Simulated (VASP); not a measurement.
# Interstitial C in a supercell of ZrN, part 3 of 6

Wanted: what interstitial C costs in ZrN and how the lattice relaxes round it. The start is a cell from a database of measured crystal structures.

VASP 6.6.1, plane waves and PAW; the level of theory is named at each step.

So far. Step 2 (The host at zero pressure): The run ended after 3 ionic steps, 0.000 eV below its first step, once forces and stress met EDIFFG = -0.02. Step 3 (The supercell without the defect): The host is treated as a metal, as its relaxation found a gap under 0.3 eV or none, and only the neutral defect is run.

The database entry behind the starting cell differs from later determinations by our own check (an axis about 0.5 % long against later determinations), so it need not match the best structure at ambient conditions.

**4. Reference C**

This step: PBE; plane waves and PAW (C) (VASP 6.6.1).

System of this step: C. The structure is cubic, space group Fd-3m (No. 227). Conventional cell: a = 3.570 Å, b = 3.570 Å, c = 3.570 Å, α = 90.00°, β = 90.00°, γ = 90.00°. Nearest to C lie 4 C at 1.55 Å.

The reference for C is its crystal, relaxed at the cutoff of the large cell.

File INCAR:

```
SYSTEM = C
PREC = Normal
ENCUT = 400
EDIFF = 1E-05
NELM = 120
ISMEAR = 0
SIGMA = 0.1
LREAL = Auto
ALGO = Fast
GGA = PE
NBANDS = 10
LORBIT = 11
LWAVE = .FALSE.
LCHARG = .FALSE.
KPAR = 4
IBRION = 2
NSW = 25
ISIF = 3
EDIFFG = -0.02
POTIM = 0.4
```

File POSCAR:

```
C
1.0
    0.0000000000      1.7850000000      1.7850000000
    1.7850000000      0.0000000000      1.7850000000
    1.7850000000      1.7850000000      0.0000000000
C
2
Direct
    0.0000000000      0.0000000000      0.0000000000
    0.2500000000      0.2500000000      0.2500000000
```

File KPOINTS:

```
Automatic mesh
0
Gamma
13 13 13
0 0 0
```

Potentials, in the order of the species: C (PBE family, release 64).

Started as:

```
> mpirun -np 4 vasp_std
```

The log of the run:

```text
[banner, memory and clock lines left out]
running    4 mpi-ranks, on    1 nodes
 distrk:  each k-point on    1 cores,    4 groups
 distr:  one band on    1 cores,    1 groups

 POSCAR found type information on POSCAR C
 POSCAR found :  1 types and       2 ions
|                                                                             |
|               ----> ADVICE to this user running VASP <----                  |
|                                                                             |
|     You have a (more or less) 'small supercell' and for smaller cells       |
|     it is recommended to use the reciprocal-space projection scheme!        |
|     The real-space optimization is not efficient for small cells and it     |
|     is also less accurate ...                                               |
|     Therefore, set LREAL=.FALSE. in the INCAR file.                         |
|                                                                             |

 LDA part: xc-table for (Slater+PW92), standard interpolation
 POSCAR, INCAR and KPOINTS ok, starting setup
 FFT: planning ... GRIDC
 FFT: planning ... GRID_SOFT
 FFT: planning ... GRID
 WAVECAR not read
 entering main loop
       N       E                     dE             d eps       ncg     rms          rms(c)
DAV:   1    -0.330144762753E+01   -0.33014E+01   -0.41886E+03  1754   0.636E+02
DAV:   2    -0.185452966757E+02   -0.15244E+02   -0.14552E+02  2302   0.107E+02
DAV:   3    -0.188203501685E+02   -0.27505E+00   -0.27462E+00  1984   0.114E+01
DAV:   4    -0.188208212333E+02   -0.47106E-03   -0.47105E-03  1814   0.551E-01
DAV:   5    -0.188208216914E+02   -0.45808E-06   -0.45808E-06  1908   0.167E-02    0.558E+00
RMM:   6    -0.183531571661E+02    0.46766E+00   -0.18379E-01  1680   0.319E+00    0.333E+00
RMM:   7    -0.181945668189E+02    0.15859E+00   -0.27381E-01  1680   0.412E+00    0.741E-01
RMM:   8    -0.181966539673E+02   -0.20871E-02   -0.91563E-03  1680   0.989E-01    0.619E-02
RMM:   9    -0.181967210222E+02   -0.67055E-04   -0.56995E-04  1677   0.237E-01    0.256E-02
RMM:  10    -0.181967284058E+02   -0.73835E-05   -0.54819E-05  1645   0.633E-02
   1 F= -.18196728E+02 E0= -.18196728E+02  d E =-.181967E+02
 curvature:   0.00 expect dE= 0.000E+00 dE for cont linesearch  0.000E+00
 trial: gam= 0.00000 g(F)=  0.184E-43 g(S)=  0.283E-02 ort = 0.000E+00 (trialstep = 0.100E+01)
 search vector abs. value=  0.283E-02
 bond charge predicted
       N       E                     dE             d eps       ncg     rms          rms(c)
DAV:   1    -0.181976196367E+02   -0.89861E-03   -0.44062E-02  1876   0.180E+00    0.192E-01
RMM:   2    -0.181971374743E+02    0.48216E-03   -0.41967E-04  1680   0.182E-01    0.108E-01
RMM:   3    -0.181969332047E+02    0.20427E-03   -0.23679E-04  1680   0.120E-01    0.100E-02
RMM:   4    -0.181969340214E+02   -0.81668E-06   -0.98497E-06  1241   0.332E-02
   2 F= -.18196934E+02 E0= -.18196934E+02  d E =-.205616E-03
 trial-energy change:   -0.000206  1 .order   -0.000089   -0.002829    0.002652
 step:   0.5479(harm=  0.5162)  dis= 0.00000  next Energy=   -18.197523 (dE=-0.794E-03)
 bond charge predicted
       N       E                     dE             d eps       ncg     rms          rms(c)
DAV:   1    -0.181976800031E+02   -0.74680E-03   -0.87760E-03  1824   0.801E-01    0.858E-02
RMM:   2    -0.181975840805E+02    0.95923E-04   -0.81961E-05  1678   0.796E-02    0.481E-02
RMM:   3    -0.181975419321E+02    0.42148E-04   -0.47319E-05  1657   0.537E-02    0.421E-03
RMM:   4    -0.181975418305E+02    0.10164E-06   -0.19685E-06   974   0.148E-02
   3 F= -.18197542E+02 E0= -.18197542E+02  d E =-.813425E-03
 curvature:  -0.26 expect dE=-0.646E-06 dE for cont linesearch -0.646E-06
 trial: gam= 0.00000 g(F)=  0.622E-44 g(S)=  0.251E-05 ort =-0.843E-04 (trialstep = 0.910E+00)
 search vector abs. value=  0.251E-05
 reached required accuracy - stopping structural energy minimisation
```

Elapsed: 2.8 s, on 4 MPI ranks of Intel Xeon Platinum 8488C (Sapphire Rapids), shared host; peak memory 0.4 GiB; 8.8 s of CPU time.

Parts of OUTCAR (step 4):

```text
  LATTYP: Found a face centered cubic cell.
 ALAT       =     3.5700000000

 Subroutine GETGRP returns: Found 48 space group operations
 (whereof 24 operations were pure point group operations)

The static configuration has the point symmetry T_d .
 The point group associated with its full space group is O_h .

 Found     84 irreducible k-points:

   k-points           NKPTS =     84   k-points in BZ     NKDIM =     84   number of bands    NBANDS=     10

   dimension x,y,z NGX =    12 NGY =   12 NGZ =   12
   dimension x,y,z NGXF=    24 NGYF=   24 NGZF=   24

   ENCUT  =  400.0 eV  29.40 Ry    5.42 a.u.   4.12  4.12  4.12*2*pi/ulx,y,z

   NELECT =       8.0000    total number of electrons

 E-fermi :  10.2055

 k-point     1 :       0.0000    0.0000    0.0000
  band No.  band energies     occupation
      1     -11.7462      2.00000
      2       9.8119      2.00000
      3       9.8130      2.00000
      4       9.8130      2.00000
      5      15.4107      0.00000
      6      15.4126      0.00000
      7      15.4126      0.00000
      8      23.2151      0.00000
      9      29.1440      0.00000
    ...

 k-point     2 :       0.0769    0.0000    0.0000
  band No.  band energies     occupation
      1     -11.5818      2.00000
      2       8.7374      2.00000
      3       9.5292      2.00000
      4       9.5302      2.00000
      5      15.7797      0.00000
      6      15.7813      0.00000
      7      16.0374      0.00000
      8      23.3595      0.00000
      9      29.4238      0.00000
    ...

  Total        0.0065901      0.0065901      0.0065901     -0.0000000      0.0000000      0.0000000
  in kB        0.9347765      0.9347765      0.9347765     -0.0000000      0.0000000      0.0000000
  external PRESSURE =       0.9347765 kB  Pullay stress =       0.0000000 kB

  energy-cutoff  :      400.00
  volume of cell :       11.30
      direct lattice vectors                 reciprocal lattice vectors
     0.000000000  1.780828064  1.780828064    -0.280768262  0.280768262  0.280768262
     1.780828064  0.000000000  1.780828064     0.280768262 -0.280768262  0.280768262
     1.780828064  1.780828064  0.000000000     0.280768262  0.280768262 -0.280768262

 POSITION                                       TOTAL-FORCE (eV/Angst)
 -----------------------------------------------------------------------------------
      0.00000      0.00000      0.00000         0.000000      0.000000     -0.000000
      0.89041      0.89041      0.89041        -0.000000     -0.000000      0.000000
 -----------------------------------------------------------------------------------
    total drift:                               -0.000000     -0.000000      0.000000

  FREE ENERGIE OF THE ION-ELECTRON SYSTEM (eV)
  ---------------------------------------------------
  free  energy   TOTEN  =       -18.1975418305 eV

  energy  without entropy=      -18.1975418305  energy(sigma->0) =      -18.19754183

 total charge
# of ion       s       p       d       tot
------------------------------------------
    1        0.833   1.757   0.000   2.590
    2        0.833   1.757   0.000   2.590
--------------------------------------------------
tot          1.666   3.513   0.000   5.180

[... 1 part as in an earlier step ...]

[... 7 further parts left out ...]
```

The gap is read on the k-mesh alone, so it is an upper bound where the band edges lie off the mesh.

The steps of the relaxation:

```tsv
step	energy less that of the first step (eV)	largest force (eV/Å)	pressure (GPa)	volume (Å³)
1	0.0000	0.0000	-3.11	11.37
2	-0.0002	0.0000	2.96	11.23
3	-0.0008	0.0000	0.09	11.30
```

```tsv
conventional cell, symmetrised	before	after	change
a (Å)	3.570	3.562	-0.2 %
b (Å)	3.570	3.562	-0.2 %
c (Å)	3.570	3.562	-0.2 %
volume (Å³/atom)	5.69	5.65	-0.7 %
```

Final coordinates:

```cif
data_structure
_symmetry_space_group_name_H-M 'P 1'
_symmetry_Int_Tables_number 1
_cell_length_a 2.5185
_cell_length_b 2.5185
_cell_length_c 2.5185
_cell_angle_alpha 60.000
_cell_angle_beta 60.000
_cell_angle_gamma 60.000
_cell_volume 11.30
loop_
_atom_site_label
_atom_site_type_symbol
_atom_site_fract_x
_atom_site_fract_y
_atom_site_fract_z
_atom_site_occupancy
C1 C 0.00000 0.00000 0.00000 1
C2 C 0.25000 0.25000 0.25000 1
```

Numbers from this step:

| Property | Result |
| --- | --- |
| electronic cycles | 18 |
| electrons | 8 |
| free energy (TOTEN) | -18.20 eV |
| Fermi energy | 10.21 eV |
| metallic | no |
| gap on the k-mesh | 4.131 eV |
| least direct gap on the k-mesh | 5.598 eV |

The run ended after 3 ionic steps, 0.001 eV below its first step, once forces and stress met EDIFFG = -0.02.

Energy at zero smearing: -18.19754 eV.

**5. Relaxing the atoms**

This step: PBE; plane waves and PAW (N) (VASP 6.6.1).

System of this step: N2. The cell holds 2 atoms: 2 N. Cell: a = 11.000 Å, b = 11.500 Å, c = 14.000 Å, α = 90.0°, β = 90.0°, γ = 90.0°. Vacuum lies along a, b and c.

N is not exchanged here; its energy serves the host's formation enthalpy.

File INCAR:

```
SYSTEM = N
PREC = Normal
ENCUT = 400
EDIFF = 1E-05
NELM = 120
ISMEAR = 0
SIGMA = 0.01
LREAL = Auto
ALGO = Fast
GGA = PE
NBANDS = 11
LORBIT = 11
LWAVE = .FALSE.
LCHARG = .FALSE.
NCORE = 4
IBRION = 2
NSW = 20
ISIF = 2
EDIFFG = -0.03
POTIM = 0.4
MAXMIX = 40
ISYM = 0
```

File POSCAR:

```
N
1.0
   11.0000000000      0.0000000000      0.0000000000
    0.0000000000     11.5000000000      0.0000000000
    0.0000000000      0.0000000000     14.0000000000
N
2
Direct
    0.5000000000      0.5000000000      0.4607142900
    0.5000000000      0.5000000000      0.5392857100
```

File KPOINTS:

```
Automatic mesh
0
Gamma
1 1 1
0 0 0
```

Potentials, in the order of the species: N (PBE family, release 64).

Started as:

```
> mpirun -np 4 vasp_gam
```

The log of the run:

```text
[banner, memory and clock lines left out]
running    4 mpi-ranks, on    1 nodes
 distrk:  each k-point on    4 cores,    1 groups
 distr:  one band on    4 cores,    1 groups

 POSCAR found type information on POSCAR N
 POSCAR found :  1 types and       2 ions
 [... a notice as in an earlier step ...]

 LDA part: xc-table for (Slater+PW92), standard interpolation
 POSCAR, INCAR and KPOINTS ok, starting setup
 FFT: planning ... GRIDC
 FFT: planning ... GRID_SOFT
 FFT: planning ... GRID
 WAVECAR not read
 entering main loop
       N       E                     dE             d eps       ncg     rms          rms(c)
DAV:   1     0.100293102765E+03    0.10029E+03   -0.21288E+03    30   0.391E+02
DAV:   2     0.123954945241E+02   -0.87898E+02   -0.87653E+02    44   0.740E+01
DAV:   3    -0.154169259292E+02   -0.27812E+02   -0.27793E+02    28   0.765E+01
DAV:   4    -0.174750083207E+02   -0.20581E+01   -0.20563E+01    41   0.263E+01
DAV:   5    -0.174769649843E+02   -0.19567E-02   -0.19566E-02    28   0.782E-01    0.804E+00
RMM:   6    -0.167491798558E+02    0.72779E+00   -0.89213E-01    22   0.605E+00    0.456E+00
RMM:   7    -0.165902546132E+02    0.15893E+00   -0.11945E+00    22   0.673E+00    0.118E+00
RMM:   8    -0.165865716611E+02    0.36830E-02   -0.21398E-01    22   0.326E+00    0.501E-01
RMM:   9    -0.165788300114E+02    0.77416E-02   -0.25610E-02    22   0.119E+00    0.645E-02
RMM:  10    -0.165807932811E+02   -0.19633E-02   -0.91093E-03    22   0.578E-01    0.116E-01
RMM:  11    -0.165817179019E+02   -0.92462E-03   -0.15394E-03    22   0.290E-01    0.203E-02
RMM:  12    -0.165819984512E+02   -0.28055E-03   -0.16031E-04    22   0.834E-02    0.148E-02
RMM:  13    -0.165830021191E+02   -0.10037E-02   -0.16650E-04    21   0.629E-02    0.691E-03
RMM:  14    -0.165832642685E+02   -0.26215E-03   -0.11932E-04    21   0.390E-02    0.534E-03
RMM:  15    -0.165835804746E+02   -0.31621E-03   -0.81607E-05    21   0.451E-02    0.153E-02
RMM:  16    -0.165836113688E+02   -0.30894E-04   -0.25823E-05    19   0.290E-02    0.474E-03
RMM:  17    -0.165836604249E+02   -0.49056E-04   -0.18100E-05    18   0.246E-02    0.469E-03
RMM:  18    -0.165836719565E+02   -0.11532E-04   -0.15631E-06    17   0.811E-03    0.461E-03
RMM:  19    -0.165836773952E+02   -0.54387E-05   -0.14187E-06    17   0.743E-03
   1 F= -.16583677E+02 E0= -.16583677E+02  d E =-.165837E+02
 curvature:   0.00 expect dE= 0.000E+00 dE for cont linesearch  0.000E+00
 trial: gam= 0.00000 g(F)=  0.613E+00 g(S)=  0.000E+00 ort = 0.000E+00 (trialstep = 0.100E+01)
 search vector abs. value=  0.613E+00
 bond charge predicted
       N       E                     dE             d eps       ncg     rms          rms(c)
DAV:   1    -0.149852530515E+02    0.15984E+01   -0.12050E+02    22   0.876E+01    0.430E+00
RMM:   2    -0.147657857739E+02    0.21947E+00   -0.11671E+00    22   0.850E+00    0.187E+00
RMM:   3    -0.147846456554E+02   -0.18860E-01   -0.13041E-01    22   0.314E+00    0.199E+00
RMM:   4    -0.147359507726E+02    0.48695E-01   -0.33418E-01    22   0.364E+00    0.369E-01
RMM:   5    -0.147443861306E+02   -0.84354E-02   -0.42136E-02    22   0.147E+00    0.242E-01
RMM:   6    -0.147487238299E+02   -0.43377E-02   -0.40105E-02    22   0.112E+00    0.138E-01
RMM:   7    -0.147501542025E+02   -0.14304E-02   -0.36524E-03    22   0.432E-01    0.779E-02
RMM:   8    -0.147506555941E+02   -0.50139E-03   -0.12640E-03    23   0.171E-01    0.937E-02
RMM:   9    -0.147507689146E+02   -0.11332E-03   -0.24917E-04    22   0.988E-02    0.514E-02
RMM:  10    -0.147509340391E+02   -0.16512E-03   -0.65625E-04    22   0.143E-01    0.123E-02
RMM:  11    -0.147510021499E+02   -0.68111E-04   -0.38527E-05    21   0.477E-02    0.118E-02
RMM:  12    -0.147510106043E+02   -0.84544E-05   -0.50207E-06    17   0.144E-02
   2 F= -.14751011E+02 E0= -.14751011E+02  d E =0.183267E+01
[...]
3 F= -.16607412E+02 E0= -.16607412E+02  d E =-.237350E-01
[...]
4 F= -.16607681E+02 E0= -.16607681E+02  d E =-.240032E-01
[...]
5 F= -.16607674E+02 E0= -.16607674E+02  d E =-.239969E-01
[...]
6 F= -.16607676E+02 E0= -.16607676E+02  d E =-.146714E-05
 ZBRENT: can't locate minimum, use default step
 trial-energy change:   -0.000001  1 .order   -0.000001   -0.000001   -0.000001
 step:   3.2632(harm=155.8960)  dis= 0.00005  next Energy=   -16.607757 (dE=-0.826E-04)
 bond charge predicted
       N       E                     dE             d eps       ncg     rms          rms(c)
DAV:   1    -0.166076782654E+02   -0.26817E-05   -0.14810E-05    22   0.319E-02    0.165E-03
RMM:   2    -0.166076782470E+02    0.18435E-07   -0.90731E-08    11   0.308E-03
   7 F= -.16607678E+02 E0= -.16607678E+02  d E =-.390807E-05
 curvature:  -0.03 expect dE=-0.112E-05 dE for cont linesearch -0.111E-05
 trial: gam=-0.22547 g(F)=  0.381E-04 g(S)=  0.000E+00 ort = 0.696E-06 (trialstep = 0.443E-03)
 search vector abs. value=  0.377E-04
 reached required accuracy - stopping structural energy minimisation
```

Wall time 32 s (4 MPI ranks); peak memory 0.9 GiB.

OUTCAR, selected parts (step 5):

```text
   k-points           NKPTS =      1   k-points in BZ     NKDIM =      1   number of bands    NBANDS=     11

   ENCUT  =  400.0 eV  29.40 Ry    5.42 a.u.  17.94 18.75 22.83*2*pi/ulx,y,z

   NELECT =      10.0000    total number of electrons

 E-fermi :  -9.9758

 k-point     1 :       0.0000    0.0000    0.0000
  band No.  band energies     occupation
      1     -28.0891      2.00000
      2     -13.5193      2.00000
      3     -11.4588      2.00000
      4     -11.4578      2.00000
      5     -10.0946      2.00000
      6      -2.1187      0.00000
      7      -2.1177      0.00000
      8      -0.1841      0.00000
      9       0.5841      0.00000
     10       0.5900      0.00000
    ...

  Total       -1.0477207     -1.0094085     -1.2054369      0.0000001     -0.0000017     -0.0000011
  in kB       -0.9478455     -0.9131855     -1.0905272      0.0000000     -0.0000015     -0.0000010
  external PRESSURE =      -0.9838527 kB  Pullay stress =       0.0000000 kB

 POSITION                                       TOTAL-FORCE (eV/Angst)
 -----------------------------------------------------------------------------------
      5.50000      5.75000      6.44136         0.000000     -0.000001     -0.022204
      5.50000      5.75000      7.55864        -0.000000      0.000001      0.022204
 -----------------------------------------------------------------------------------
    total drift:                                0.000001     -0.000002      0.000008

  FREE ENERGIE OF THE ION-ELECTRON SYSTEM (eV)
  ---------------------------------------------------
  free  energy   TOTEN  =       -16.6076782470 eV

  energy  without entropy=      -16.6076782470  energy(sigma->0) =      -16.60767825

[... 1 part as in an earlier step ...]

[... 7 further parts left out ...]
```

Step by step:

```tsv
step	energy less that of the first step (eV)	largest force (eV/Å)
1	0.0000	2.8169
2	1.8327	14.3224
3	-0.0237	0.2823
4	-0.0240	0.0309
5	-0.0240	0.0338
6	-0.0240	0.0336
7	-0.0240	0.0222
```

The relaxed structure:

```
N
1.0
    11.00000    0.00000    0.00000
     0.00000   11.50000    0.00000
     0.00000    0.00000   14.00000
N
2
Cartesian
  5.5000 5.7500 6.4414
  5.5000 5.7500 7.5586
```

Numbers from this step:

```yaml
electronic_cycles: 52
electrons: 10
free_energy_toten: -16.61 eV
gap_between_the_highest_filled_and_lowest_empty_level: 7.976 eV
```

The run ended after 7 ionic steps, 0.024 eV below its first step, once the forces on the free atoms met EDIFFG = -0.03.

Energy at zero smearing: -16.60768 eV.

(Continued in part 4 of 6.)

[Lines on the potential files, build, host, timing and source positions are cut from VASP's logs without a mark.]

[Logs are printed without paths, hosts, clocks, repeated set-up lines and the standing remarks that a program may print on its own settings, such as how far it seeks lower states.]

[Hosts, paths, dates, database ids (printed as entryN), source tags and the programs' standing remarks are cut or masked in the printed files.]

[Runs that stopped without an error message from VASP are left out.]

[In band tables of VASP the shares of atoms and orbitals are scaled to a sum of 1 inside the atoms' spheres.]
